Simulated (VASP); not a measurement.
YCu2S2:

```xyz
5
Lattice="3.9274 0.0000 0.0000 -1.9637 3.4012 0.0000 0.0000 0.0000 6.4141" Properties=species:S:1:pos:R:3 pbc="T T T"
Y     0.0000    0.0000    0.0000
Cu    0.0000    2.2675    2.1913
Cu    1.9637    1.1337    4.2228
S     0.0000    2.2675    4.6990
S     1.9637    1.1337    1.7151
```

The cell comes from a database or a generator and needn't be the stable form of this composition.

- Program: VASP 6.6.1
- Task: single point
- Functional: PBE
- Potentials or basis: VASP PAW PBE potentials, release 64 (Y_sv, Cu, S)
- Cutoff: 520 eV
- k mesh: 8 × 8 × 4
- Occupations: fermi-dirac, width 0.05 eV
- Spin: no spin polarisation

On this cell: pressure 0.4 GPa; largest force 0.068 eV/Å; band gap on the k mesh none (metal or under the smearing width).

The same run follows on a disturbed copy (atoms moved at random, drawn with an rms of 0.05 Å):

```
CELL_PARAMETERS angstrom
3.92740 0.00000 0.00000
-1.96370 3.40123 0.00000
0.00000 0.00000 6.41411
ATOMIC_POSITIONS crystal
Y 0.98737 0.99357 0.00195
Cu 0.32858 0.66415 0.33711
Cu 0.67677 0.33659 0.66380
S 0.33315 0.66188 0.73384
S 0.67618 0.33557 0.26967
```

What does the disturbed cell give?

The energy (extrapolated to zero smearing) moves by +3.0 meV/atom; pressure 0.6 GPa; largest force 0.397 eV/Å; band gap on the k mesh none (metal or under the smearing width).

Forces on the atoms (eV/Å):
```
Y    0.296  0.095 -0.037
Cu   0.174  0.077 -0.006
Cu  -0.137 -0.112  0.029
S    0.029  0.100  0.023
S   -0.363 -0.161 -0.009
```

Stress tensor (GPa, compression positive):
```
1.07 0.59 0.24
0.59 0.31 0.08
0.24 0.08 0.56
```

Caveats: the run has no spin polarisation.

Time and hardware: of two timed runs behind this (PBE single point; inputs of 5 atoms), the shorter needed 2.6 min of wall time and the longer 8.3 min, on one MPI rank of Intel Xeon Platinum 8488C (Sapphire Rapids). Launch command: `mpirun -np 1 vasp_std > vasp.out`. The hosts were shared, so the times are rough.
